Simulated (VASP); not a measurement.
A run of VASP 6.6.1 is set up as follows.

The input INCAR:

```
SYSTEM = BiClO
ALGO = Normal
EDIFF = 1E-6
EDIFFG = -0.01
ENCUT = 600
GGA = RP
IBRION = 2
ISIF = 3
ISMEAR = -1
IVDW = 11
LASPH = .True.
LCHARG = .False.
LREAL = .False.
LWAVE = .False.
NELM = 100
NSW = 40
PREC = Accurate
SIGMA = 0.05
```

File KPOINTS:

```
k-points
0
Gamma
  7 7 4
  0 0 0
```

The input POSCAR:

```
BiClO
1.0
    3.8855100000      0.0000000000      0.0000000000
    0.0000000000      3.8855100000      0.0000000000
    0.0000000000      0.0000000000      7.3489000000
Bi Cl O
2 2 2
Direct
    0.0000000000      0.5000000000      0.6709600000
    0.5000000000      0.0000000000      0.3290400000
    0.5000000000      0.0000000000      0.8528000000
    0.0000000000      0.5000000000      0.1472000000
    0.5000000000      0.5000000000      0.5000000000
    0.0000000000      0.0000000000      0.5000000000
```

Potentials or basis: VASP PAW PBE potentials, release 64 (Bi_d, Cl, O).

Launch:

```sh
$ cat potpaw_PBE.64/Bi_d/POTCAR potpaw_PBE.64/Cl/POTCAR potpaw_PBE.64/O/POTCAR > POTCAR
$ mpirun -np 1 vasp_std > vasp.out
```

Problem. Estimate the relaxed cell.

Solution. a = 3.959 Å, b = 3.959 Å, c = 7.533 Å, α = 90.00°, β = 90.00°, γ = 90.00°.

Problem. Predict the space group after relaxing (to 0.05 Å).

Solution. P4/nmm (No. 129).

Problem. Predict the dispersion energy per atom.

Solution. -0.312 eV.

Problem. Predict the relaxed volume.

Solution. 19.68 Å³/atom.

Forces on the atoms (eV/Å):
```
Bi   0.000  0.000  0.003
Bi   0.000  0.000 -0.003
Cl   0.000  0.000 -0.005
Cl   0.000  0.000  0.005
O    0.000  0.000  0.000
O    0.000  0.000  0.000
```

Caveat: the PAW data sets were made with another functional, which shifts forces and pressure a little.

The cell as given is a measured one (18.49 Å³/atom); RPBE+D3 puts the equilibrium volume +6.4 % from it, thermal expansion not counted.

Timing: the RPBE+D3 cell relaxation behind this (6 atoms in its input) took 10 min on one MPI rank of AMD EPYC 9R14 (Zen 4). The host was shared, so the time is rough.
